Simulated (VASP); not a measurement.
# Which magnetic order does CeTiGe3 take?

Wanted: the lowest of several collinear orders of CeTiGe3. The start is a computed cell from the Materials Project.

Calculated with VASP 6.6.1; PBE, DFT+U (Ce f 6 eV), spin-polarised, from parallel moments; plane waves and PAW (Ce, Ti_sv, Ge_d), in the first sound run; inputs show where later runs differ.

**1. Set-up**

It takes space group P6_3/mmc (No. 194, hexagonal). The conventional cell has a = 6.250 Å, b = 6.250 Å, c = 5.885 Å, α = 90.00°, β = 90.00°, γ = 120.00°. Nearest to Ce lie 12 Ge at 3.14 to 3.29 Å. Nearest to Ti lie 6 Ge at 2.60 Å. Nearest to Ge lie 2 Ge at 2.54 Å and 2 Ti at 2.60 Å and 4 Ce at 3.14 to 3.29 Å. Farther neighbours are not listed.

**2. Magnetic order, 10 atoms, start order ferro**

Each run starts from other signs of the moments at the same geometry and cutoff; gentle mixing helps it keep them. Any wave vector in a name is a fraction of the reciprocal vectors of the first cell as typed.

Input file INCAR:

```
SYSTEM = CeTiGe3
PREC = Normal
ENCUT = 380
EDIFF = 1E-06
NELM = 150
ISMEAR = -1
SIGMA = 0.15
LREAL = .FALSE.
ALGO = Normal
GGA = PE
NBANDS = 83
ISPIN = 2
MAGMOM = 1 1 0 0 0 0 0 0 0 0
LDAU = .TRUE.
LDAUTYPE = 2
LDAUL = 3 -1 -1
LDAUU = 6 0 0
LDAUJ = 0 0 0
LDAUPRINT = 1
LASPH = .TRUE.
LMAXMIX = 6
AMIX = 0.2
BMIX = 1E-04
AMIX_MAG = 0.8
BMIX_MAG = 1E-04
LORBIT = 11
LWAVE = .FALSE.
LCHARG = .TRUE.
KPAR = 4
```

Input file POSCAR:

```
CeTiGe3
1.0
    6.2496957815      0.0000000000      0.0000000000
   -3.1248478908      5.4123953127      0.0000000000
    0.0000000000      0.0000000000      5.8854743101
Ce Ti Ge
2 2 6
Direct
    0.3333333300      0.6666666700      0.2500000000
    0.6666666700      0.3333333300      0.7500000000
    0.0000000000      0.0000000000      0.5000000000
    0.0000000000      0.0000000000      0.0000000000
    0.1978947600      0.3957895200      0.7500000000
    0.8021052400      0.6042104800      0.2500000000
    0.6042104800      0.8021052400      0.7500000000
    0.3957895200      0.1978947600      0.2500000000
    0.1978947600      0.8021052400      0.7500000000
    0.8021052400      0.1978947600      0.2500000000
```

Input file KPOINTS:

```
Automatic mesh
0
Gamma
6 6 6
0 0 0
```

PAW data sets: Ce, Ti_sv and Ge_d (PBE family, release 64).

The run is started by

```
mpirun -np 4 vasp_std
```

Log:

```text
[banner, memory and clock lines left out]
running    4 mpi-ranks, on    1 nodes
 distrk:  each k-point on    1 cores,    4 groups
 distr:  one band on    1 cores,    1 groups

 POSCAR found type information on POSCAR CeTiGe
 POSCAR found :  3 types and      10 ions
 LDA part: xc-table for (Slater+PW92), standard interpolation
 POSCAR, INCAR and KPOINTS ok, starting setup
 FFT: planning ... GRIDC
 FFT: planning ... GRID_SOFT
 FFT: planning ... GRID
 WAVECAR not read
 entering main loop
       N       E                     dE             d eps       ncg     rms          rms(c)
DAV:   1     0.162693069545E+04    0.16269E+04   -0.45337E+04 10489   0.316E+03
DAV:   2     0.403143593388E+03   -0.12238E+04   -0.11385E+04  9312   0.857E+02
DAV:   3     0.623934390305E+01   -0.39690E+03   -0.37086E+03 10176   0.273E+02
DAV:   4    -0.584815926913E+02   -0.64721E+02   -0.63010E+02 12620   0.108E+02
DAV:   5    -0.627695459081E+02   -0.42880E+01   -0.42507E+01 13445   0.286E+01    0.211E+01
DAV:   6    -0.568225896052E+02    0.59470E+01   -0.28257E+01 15616   0.180E+01    0.904E+00
DAV:   7    -0.574260934895E+02   -0.60350E+00   -0.72440E+00 14336   0.863E+00    0.112E+01
DAV:   8    -0.567534906604E+02    0.67260E+00   -0.24042E+00 17332   0.609E+00    0.568E+00
DAV:   9    -0.566816290987E+02    0.71862E-01   -0.12737E+00 12818   0.449E+00    0.273E+00
DAV:  10    -0.567511410508E+02   -0.69512E-01   -0.85905E-01 12565   0.341E+00    0.440E+00
DAV:  11    -0.567574273470E+02   -0.62863E-02   -0.71339E-02 15445   0.898E-01    0.429E+00
DAV:  12    -0.569045891420E+02   -0.14716E+00   -0.30408E-01 14528   0.842E-01    0.587E+00
DAV:  13    -0.568037739692E+02    0.10082E+00   -0.99957E-01 13357   0.957E-01    0.504E+00
DAV:  14    -0.571027249504E+02   -0.29895E+00   -0.14484E+00 12682   0.167E+00    0.726E+00
DAV:  15    -0.569346190129E+02    0.16811E+00   -0.85111E-01 13453   0.125E+00    0.654E+00
DAV:  16    -0.569541534540E+02   -0.19534E-01   -0.83439E-03 13562   0.370E-01    0.654E+00
DAV:  17    -0.569097073636E+02    0.44446E-01   -0.11984E-01 12396   0.550E-01    0.608E+00
DAV:  18    -0.568491984151E+02    0.60509E-01   -0.44696E-01 14011   0.927E-01    0.477E+00
DAV:  19    -0.568666582891E+02   -0.17460E-01   -0.40923E-01 13037   0.974E-01    0.475E+00
DAV:  20    -0.569365624930E+02   -0.69904E-01   -0.59861E-02 13122   0.489E-01    0.557E+00
DAV:  21    -0.569195907073E+02    0.16972E-01   -0.14739E-02 14268   0.425E-01    0.591E+00
DAV:  22    -0.569196224560E+02   -0.31749E-04   -0.56896E-03 13597   0.180E-01    0.611E+00
DAV:  23    -0.568513278508E+02    0.68295E-01   -0.36172E-02 12818   0.317E-01    0.507E+00
DAV:  24    -0.567273587215E+02    0.12397E+00   -0.21103E-01 13312   0.766E-01    0.289E+00
DAV:  25    -0.567116271543E+02    0.15732E-01   -0.69024E-02 13503   0.524E-01    0.184E+00
DAV:  26    -0.567140902914E+02   -0.24631E-02   -0.44231E-02 12893   0.368E-01    0.137E+00
DAV:  27    -0.567197155215E+02   -0.56252E-02   -0.10463E-02 14005   0.234E-01    0.130E+00
DAV:  28    -0.567462409323E+02   -0.26525E-01   -0.84925E-02 13290   0.432E-01    0.149E+00
DAV:  29    -0.567480433033E+02   -0.18024E-02   -0.37154E-03 12940   0.227E-01    0.152E+00
DAV:  30    -0.567437208017E+02    0.43225E-02   -0.50782E-04 13356   0.784E-02    0.150E+00
[...]
DAV:  74    -0.567056539763E+02    0.13728E-02   -0.24879E-03 11034   0.732E-02    0.263E-01
DAV:  75    -0.567045938841E+02    0.10601E-02   -0.33691E-03 11296   0.891E-02    0.100E-01
DAV:  76    -0.567044998165E+02    0.94068E-04   -0.79774E-04 11304   0.514E-02    0.411E-02
DAV:  77    -0.567045105847E+02   -0.10768E-04   -0.92299E-05 11093   0.213E-02    0.380E-02
DAV:  78    -0.567045230692E+02   -0.12485E-04   -0.12034E-05 10809   0.114E-02    0.399E-02
DAV:  79    -0.567045055980E+02    0.17471E-04   -0.15063E-05  8797   0.758E-03    0.366E-02
DAV:  80    -0.567044398186E+02    0.65779E-04   -0.95923E-05 10462   0.170E-02    0.162E-02
DAV:  81    -0.567044311784E+02    0.86402E-05   -0.44251E-05 10092   0.117E-02    0.140E-02
DAV:  82    -0.567044350246E+02   -0.38462E-05   -0.13882E-05  8191   0.705E-03    0.113E-02
DAV:  83    -0.567044384719E+02   -0.34473E-05   -0.10979E-05  8947   0.722E-03    0.934E-03
DAV:  84    -0.567044401040E+02   -0.16322E-05   -0.31055E-06  8302   0.523E-03    0.650E-03
DAV:  85    -0.567044394018E+02    0.70226E-06   -0.97786E-07  6679   0.304E-03
   1 F= -.56704439E+02 E0= -.56363285E+02  d E =-.682308E+00  mag=     1.3020
```

It took 18 min on 4 MPI ranks of Intel Xeon Platinum 8259CL at 2.50GHz (Skylake/Cascade Lake), shared host; peak memory 2 GiB.

Lines that name or quote the potential files are left out of all logs, and their timing lines are given in words.

Parts of OUTCAR (step 2):

```text
ion  position               nearest neighbor table
   1  0.333  0.667  0.250-
   2  0.667  0.333  0.750-
   3  0.000  0.000  0.500-   7 2.60   8 2.60   5 2.60   6 2.60   9 2.60  10 2.60
   4  0.000  0.000  0.000-   7 2.60   8 2.60   5 2.60   6 2.60   9 2.60  10 2.60
   5  0.198  0.396  0.750-   7 2.54   9 2.54   3 2.60   4 2.60
   6  0.802  0.604  0.250-   8 2.54  10 2.54   3 2.60   4 2.60
   7  0.604  0.802  0.750-   5 2.54   9 2.54   3 2.60   4 2.60
   8  0.396  0.198  0.250-   6 2.54  10 2.54   3 2.60   4 2.60
   9  0.198  0.802  0.750-   7 2.54   5 2.54   3 2.60   4 2.60
  10  0.802  0.198  0.250-   8 2.54   6 2.54   3 2.60   4 2.60

  LATTYP: Found a hexagonal cell.
 ALAT       =     6.2496957815
 C/A-ratio  =     0.9417217279

 Subroutine GETGRP returns: Found 24 space group operations
 (whereof 12 operations were pure point group operations)

The static configuration has the point symmetry D_3d.
 The point group associated with its full space group is D_6h.

 Found     28 irreducible k-points:

   k-points           NKPTS =     28   k-points in BZ     NKDIM =     28   number of bands    NBANDS=     83

   dimension x,y,z NGX =    30 NGY =   30 NGZ =   28
   dimension x,y,z NGXF=    60 NGYF=   60 NGZF=   56

   ENCUT  =  380.0 eV  27.93 Ry    5.28 a.u.   9.93  9.93  9.35*2*pi/ulx,y,z

   NELECT =     132.0000    total number of electrons

 k-points in reciprocal lattice and weights: Automatic mesh
   0.00000000  0.00000000  0.00000000       0.005
   0.16666667  0.00000000  0.00000000       0.028
   0.33333333  0.00000000  0.00000000       0.028
   0.50000000  0.00000000  0.00000000       0.014
   0.16666667  0.16666667  0.00000000       0.028
   0.33333333  0.16666667  0.00000000       0.056
   0.33333333  0.33333333  0.00000000       0.009
   0.00000000  0.00000000  0.16666667       0.009
   0.16666667  0.00000000  0.16666667       0.056
[...]
0.33333333  0.16666667  0.50000000       0.056
   0.33333333  0.33333333  0.50000000       0.009

atom =   1  type =  1  l = 3

 onsite density matrix

spin component  1

  0.1227 -0.0000 -0.0000  0.0000  0.0000  0.0000  0.0000
 -0.0000  0.0135  0.0000  0.0000  0.0000 -0.0000 -0.0000
 -0.0000  0.0000  0.1340  0.0000 -0.0000 -0.0000 -0.0000
  0.0000  0.0000  0.0000  0.1440  0.0000 -0.0000 -0.0000
  0.0000  0.0000 -0.0000  0.0000  0.1340 -0.0000 -0.0000
  0.0000 -0.0000 -0.0000 -0.0000 -0.0000  0.0135  0.0000
  0.0000 -0.0000 -0.0000 -0.0000 -0.0000  0.0000  0.1237

spin component  2

  0.0177  0.0000 -0.0000  0.0000  0.0000 -0.0000  0.0000
  0.0000  0.0103  0.0000  0.0000 -0.0000 -0.0000 -0.0000
 -0.0000  0.0000  0.0190  0.0000 -0.0000 -0.0000 -0.0000
  0.0000  0.0000  0.0000  0.0122 -0.0000 -0.0000 -0.0000
  0.0000 -0.0000 -0.0000 -0.0000  0.0190 -0.0000 -0.0000
 -0.0000 -0.0000 -0.0000 -0.0000 -0.0000  0.0103  0.0000
  0.0000 -0.0000 -0.0000 -0.0000 -0.0000  0.0000  0.0192

 occupancies and eigenvectors

  o =  0.0103  v =  0.0000  0.0000  0.0000  0.0000  0.0000  0.0000  0.0000 -0.0000  0.9917 -0.0000 -0.0000 -0.0000  0.1283  0.0000      0.0000  0.0000  0.0000  0.0000  0.0000  0.0000  0.0000  0.0000  0.0000  0.0000  0.0000  0.0000  0.0000  0.0000
  o =  0.0103  v =  0.0000  0.0000  0.0000  0.0000  0.0000  0.0000  0.0000 -0.0000  0.1283 -0.0000 -0.0000 -0.0000 -0.9917  0.0000      0.0000  0.0000  0.0000  0.0000  0.0000  0.0000  0.0000  0.0000  0.0000  0.0000  0.0000  0.0000  0.0000  0.0000
  o =  0.0122  v =  0.0000  0.0000  0.0000  0.0000  0.0000  0.0000  0.0000  0.0000 -0.0000  0.0000 -1.0000 -0.0000  0.0000 -0.0000      0.0000  0.0000  0.0000  0.0000  0.0000  0.0000  0.0000  0.0000  0.0000  0.0000  0.0000  0.0000  0.0000  0.0000
  o =  0.0135  v =  0.0000  0.9989 -0.0000 -0.0000 -0.0000  0.0466  0.0000  0.0000  0.0000  0.0000  0.0000  0.0000  0.0000  0.0000      0.0000  0.0000  0.0000  0.0000  0.0000  0.0000  0.0000  0.0000  0.0000  0.0000  0.0000  0.0000  0.0000  0.0000
  o =  0.0135  v =  0.0000  0.0466  0.0000 -0.0000  0.0000 -0.9989  0.0000  0.0000  0.0000  0.0000  0.0000  0.0000  0.0000  0.0000      0.0000  0.0000  0.0000  0.0000  0.0000  0.0000  0.0000  0.0000  0.0000  0.0000  0.0000  0.0000  0.0000  0.0000
  o =  0.0177  v =  0.0000  0.0000  0.0000  0.0000  0.0000  0.0000  0.0000 -1.0000 -0.0000 -0.0000 -0.0000  0.0000  0.0000  0.0000      0.0000  0.0000  0.0000  0.0000  0.0000  0.0000  0.0000  0.0000  0.0000  0.0000  0.0000  0.0000  0.0000  0.0000
  o =  0.0190  v =  0.0000  0.0000  0.0000  0.0000  0.0000  0.0000  0.0000 -0.0000 -0.0000 -0.7312  0.0000 -0.6822 -0.0000 -0.0000      0.0000  0.0000  0.0000  0.0000  0.0000  0.0000  0.0000  0.0000  0.0000  0.0000  0.0000  0.0000  0.0000  0.0000
  o =  0.0190  v =  0.0000  0.0000  0.0000  0.0000  0.0000  0.0000  0.0000 -0.0000 -0.0000  0.6822  0.0000 -0.7312  0.0000  0.0000      0.0000  0.0000  0.0000  0.0000  0.0000  0.0000  0.0000  0.0000  0.0000  0.0000  0.0000  0.0000  0.0000  0.0000
  o =  0.0192  v =  0.0000  0.0000  0.0000  0.0000  0.0000  0.0000  0.0000 -0.0000  0.0000  0.0000  0.0000  0.0000 -0.0000 -1.0000      0.0000  0.0000  0.0000  0.0000  0.0000  0.0000  0.0000  0.0000  0.0000  0.0000  0.0000  0.0000  0.0000  0.0000
  o =  0.1227  v = -1.0000  0.0000 -0.0000  0.0000  0.0000 -0.0000  0.0000  0.0000  0.0000  0.0000  0.0000  0.0000  0.0000  0.0000      0.0000  0.0000  0.0000  0.0000  0.0000  0.0000  0.0000  0.0000  0.0000  0.0000  0.0000  0.0000  0.0000  0.0000
  o =  0.1237  v =  0.0000  0.0000  0.0000  0.0000  0.0000  0.0000  1.0000  0.0000  0.0000  0.0000  0.0000  0.0000  0.0000  0.0000      0.0000  0.0000  0.0000  0.0000  0.0000  0.0000  0.0000  0.0000  0.0000  0.0000  0.0000  0.0000  0.0000  0.0000
  o =  0.1340  v =  0.0000  0.0000  0.7310 -0.0000  0.6823  0.0000 -0.0000  0.0000  0.0000  0.0000  0.0000  0.0000  0.0000  0.0000      0.0000  0.0000  0.0000  0.0000  0.0000  0.0000  0.0000  0.0000  0.0000  0.0000  0.0000  0.0000  0.0000  0.0000
  o =  0.1340  v =  0.0000 -0.0000 -0.6823  0.0000  0.7310 -0.0000  0.0000  0.0000  0.0000  0.0000  0.0000  0.0000  0.0000  0.0000      0.0000  0.0000  0.0000  0.0000  0.0000  0.0000  0.0000  0.0000  0.0000  0.0000  0.0000  0.0000  0.0000  0.0000
  o =  0.1440  v = -0.0000 -0.0000 -0.0000 -1.0000 -0.0000  0.0000  0.0000  0.0000  0.0000  0.0000  0.0000  0.0000  0.0000  0.0000      0.0000  0.0000  0.0000  0.0000  0.0000  0.0000  0.0000  0.0000  0.0000  0.0000  0.0000  0.0000  0.0000  0.0000

atom =   2  type =  1  l = 3

 onsite density matrix

spin component  1

  0.1227 -0.0000 -0.0000 -0.0000  0.0000 -0.0000  0.0000
 -0.0000  0.0135 -0.0000  0.0000 -0.0000 -0.0000  0.0000
 -0.0000 -0.0000  0.1340  0.0000 -0.0000  0.0000 -0.0000
 -0.0000  0.0000  0.0000  0.1440  0.0000 -0.0000 -0.0000
[...]
o =  0.0192  v =  0.0000  0.0000  0.0000  0.0000  0.0000  0.0000  0.0000 -0.0000 -0.0000  0.0000  0.0000  0.0000  0.0000 -1.0000      0.0000  0.0000  0.0000  0.0000  0.0000  0.0000  0.0000  0.0000  0.0000  0.0000  0.0000  0.0000  0.0000  0.0000
  o =  0.1227  v = -1.0000  0.0000 -0.0000 -0.0000  0.0000  0.0000  0.0000  0.0000  0.0000  0.0000  0.0000  0.0000  0.0000  0.0000      0.0000  0.0000  0.0000  0.0000  0.0000  0.0000  0.0000  0.0000  0.0000  0.0000  0.0000  0.0000  0.0000  0.0000
  o =  0.1237  v =  0.0000  0.0000  0.0000  0.0000  0.0000 -0.0000  1.0000  0.0000  0.0000  0.0000  0.0000  0.0000  0.0000  0.0000      0.0000  0.0000  0.0000  0.0000  0.0000  0.0000  0.0000  0.0000  0.0000  0.0000  0.0000  0.0000  0.0000  0.0000
  o =  0.1340  v =  0.0000 -0.0000  0.7309 -0.0000  0.6825 -0.0000 -0.0000  0.0000  0.0000  0.0000  0.0000  0.0000  0.0000  0.0000      0.0000  0.0000  0.0000  0.0000  0.0000  0.0000  0.0000  0.0000  0.0000  0.0000  0.0000  0.0000  0.0000  0.0000
  o =  0.1340  v =  0.0000 -0.0000 -0.6825  0.0000  0.7309  0.0000  0.0000  0.0000  0.0000  0.0000  0.0000  0.0000  0.0000  0.0000      0.0000  0.0000  0.0000  0.0000  0.0000  0.0000  0.0000  0.0000  0.0000  0.0000  0.0000  0.0000  0.0000  0.0000
  o =  0.1440  v = -0.0000  0.0000  0.0000  1.0000  0.0000 -0.0000 -0.0000  0.0000  0.0000  0.0000  0.0000  0.0000  0.0000  0.0000      0.0000  0.0000  0.0000  0.0000  0.0000  0.0000  0.0000  0.0000  0.0000  0.0000  0.0000  0.0000  0.0000  0.0000

 average (electrostatic) potential at core
       1 -78.1945       2 -78.1945       3 -72.8737       4 -72.8737       5 -71.1035
       6 -71.1035       7 -71.1035       8 -71.1035       9 -71.1035      10 -71.1035

 E-fermi :   8.0085

 spin component 1
 k-point     1 :       0.0000    0.0000    0.0000
  band No.  band energies     occupation
    ...
     61       6.0822      1.00000
     62       6.4748      0.99996
     63       6.4748      0.99996
     64       7.3768      0.98539
     65       7.5737      0.94778
     66       8.1079      0.34018
     67       8.1258      0.31383
     68       8.1259      0.31382
     69       8.3197      0.11156
     70       8.3323      0.10352
    ...

 k-point     2 :       0.1667    0.0000    0.0000
  band No.  band energies     occupation
    ...
     62       6.5183      0.99995
     63       6.6715      0.99987
     64       7.4321      0.97901
     65       7.4893      0.96956
     66       7.7381      0.85845
     67       8.1332      0.30334
     68       8.2982      0.12659
     69       8.3304      0.10470
     70       8.3332      0.10295
     71       8.3638      0.08562
    ...

 k-point     3 :       0.3333    0.0000    0.0000
  band No.  band energies     occupation
    ...
     61       5.9826      1.00000
     62       6.4636      0.99997
     63       6.7801      0.99972
     64       6.9486      0.99915
     65       7.3847      0.98461
     66       8.0776      0.38684
     67       8.0895      0.36825
     68       8.2436      0.17257
     69       8.3192      0.11194
     70       8.3629      0.08605
    ...

 k-point     4 :       0.5000    0.0000    0.0000
  band No.  band energies     occupation
    ...
     61       6.4168      0.99998
     62       6.5110      0.99995
     63       6.6048      0.99991
     64       6.6290      0.99990
     65       7.0605      0.99820
     66       8.0397      0.44826
     67       8.2078      0.20938
     68       8.2623      0.15553
     69       8.2745      0.14509
     70       8.3871      0.07420
    ...

 k-point     5 :       0.1667    0.1667    0.0000
  band No.  band energies     occupation
    ...
     62       6.6986      0.99984
     63       6.7234      0.99981
     64       6.7330      0.99980
     65       7.4959      0.96825
     66       7.9987      0.51632
     67       8.0856      0.37421
     68       8.2773      0.14287
     69       8.3245      0.10845
     70       8.3317      0.10389
     71       8.3839      0.07569
    ...

 k-point     6 :       0.3333    0.1667    0.0000
  band No.  band energies     occupation
    ...
     62       6.3136      0.99999
     63       6.6550      0.99988
     64       6.9671      0.99903
     65       7.2126      0.99506
     66       7.9990      0.51577
     67       8.1754      0.24732
     68       8.2291      0.18685
     69       8.3056      0.12125
     70       8.3212      0.11062
     71       8.3935      0.07132
    ...

  Total        0.7130593      0.7130593     -1.7233790     -0.0000000      0.0000000      0.0000000
  in kB        5.7386057      5.7386057    -13.8695227     -0.0000000      0.0000000      0.0000000
  external PRESSURE =      -0.7974371 kB  Pullay stress =       0.0000000 kB

  energy-cutoff  :      380.00
  volume of cell :      199.08
      direct lattice vectors                 reciprocal lattice vectors
     6.249695781  0.000000000  0.000000000     0.160007788  0.092380540  0.000000000
    -3.124847891  5.412395313  0.000000000     0.000000000  0.184761079  0.000000000
     0.000000000  0.000000000  5.885474310     0.000000000  0.000000000  0.169909840

 POSITION                                       TOTAL-FORCE (eV/Angst)
 -----------------------------------------------------------------------------------
     -0.00000      3.60826      1.47137        -0.000000      0.000000     -0.000000
      3.12485      1.80413      4.41411        -0.000000      0.000000     -0.000000
      0.00000      0.00000      2.94274        -0.000000      0.000000     -0.000000
      0.00000      0.00000      0.00000        -0.000000      0.000000     -0.000000
     -0.00000      2.14217      4.41411         0.000000     -0.158650     -0.000000
      3.12485      3.27023      1.47137        -0.000000      0.158650     -0.000000
      1.26967      4.34131      4.41411         0.137395      0.079325      0.000000
      1.85517      1.07108      1.47137        -0.137395     -0.079325      0.000000
     -1.26967      4.34131      4.41411        -0.137395      0.079325      0.000000
      4.39452      1.07108      1.47137         0.137395     -0.079325     -0.000000
 -----------------------------------------------------------------------------------
    total drift:                               -0.000043      0.000025      0.000000

  FREE ENERGIE OF THE ION-ELECTRON SYSTEM (eV)
  ---------------------------------------------------
  free  energy   TOTEN  =       -56.7044394018 eV

  energy  without entropy=      -56.0221312615  energy(sigma->0) =      -56.36328533

 total charge
# of ion       s       p       d       f       tot
--------------------------------------------------
    1        1.982   5.717   0.949   0.790   9.438
    2        1.982   5.717   0.949   0.790   9.438
    3        2.169   6.130   2.013   0.000  10.312
    4        2.169   6.130   2.013   0.000  10.312
    5        1.147   1.260  10.024   0.000  12.432
    6        1.147   1.260  10.024   0.000  12.432
    7        1.147   1.260  10.024   0.000  12.432
    8        1.147   1.260  10.024   0.000  12.432
    9        1.147   1.260  10.024   0.000  12.432
   10        1.147   1.260  10.024   0.000  12.432
--------------------------------------------------
tot         15.184  31.256  66.069   1.580 114.089

 magnetization (x)
# of ion       s       p       d       f       tot
--------------------------------------------------
    1       -0.002  -0.004   0.023   0.577   0.594
    2       -0.002  -0.004   0.023   0.577   0.594
    3       -0.000  -0.001  -0.006   0.000  -0.007
    4       -0.000  -0.001  -0.006   0.000  -0.007
    5       -0.001  -0.002   0.001   0.000  -0.001
    6       -0.001  -0.002   0.001   0.000  -0.001
    7       -0.001  -0.002   0.001   0.000  -0.001
    8       -0.001  -0.002   0.001   0.000  -0.001
    9       -0.001  -0.002   0.001   0.000  -0.001
   10       -0.001  -0.002   0.001   0.000  -0.001
--------------------------------------------------
tot         -0.010  -0.020   0.042   1.154   1.165

[... 6 further parts left out ...]
```

The magnetic state follows from one typed start and may not be the lowest. DFT+U on an f shell has many metastable occupations, and no search among them was made.

Numbers from this step:

```yaml
electronic_cycles: 85
electrons: 132
free_energy_toten: -56.7044 eV
energy_at_zero_smearing: -56.3633 eV
fermi_energy: 8.008 eV
moment_of_the_cell_from_the_last_line_of_the_log: 1.302 μB
metallic: yes
```

(Continued in part 2 of 3.)

[Lines on the potential files, build, host, timing and source positions are cut from VASP's logs without a mark.]

[Logs are printed without paths, hosts, clocks, repeated set-up lines and the standing remarks that a program may print on its own settings, such as how far it seeks lower states.]

[Hosts, paths, dates, database ids (printed as entryN), source tags and the programs' standing remarks are cut or masked in the printed files.]

[Runs that stopped without an error message from VASP are left out.]

[In band tables of VASP the shares of atoms and orbitals are scaled to a sum of 1 inside the atoms' spheres.]
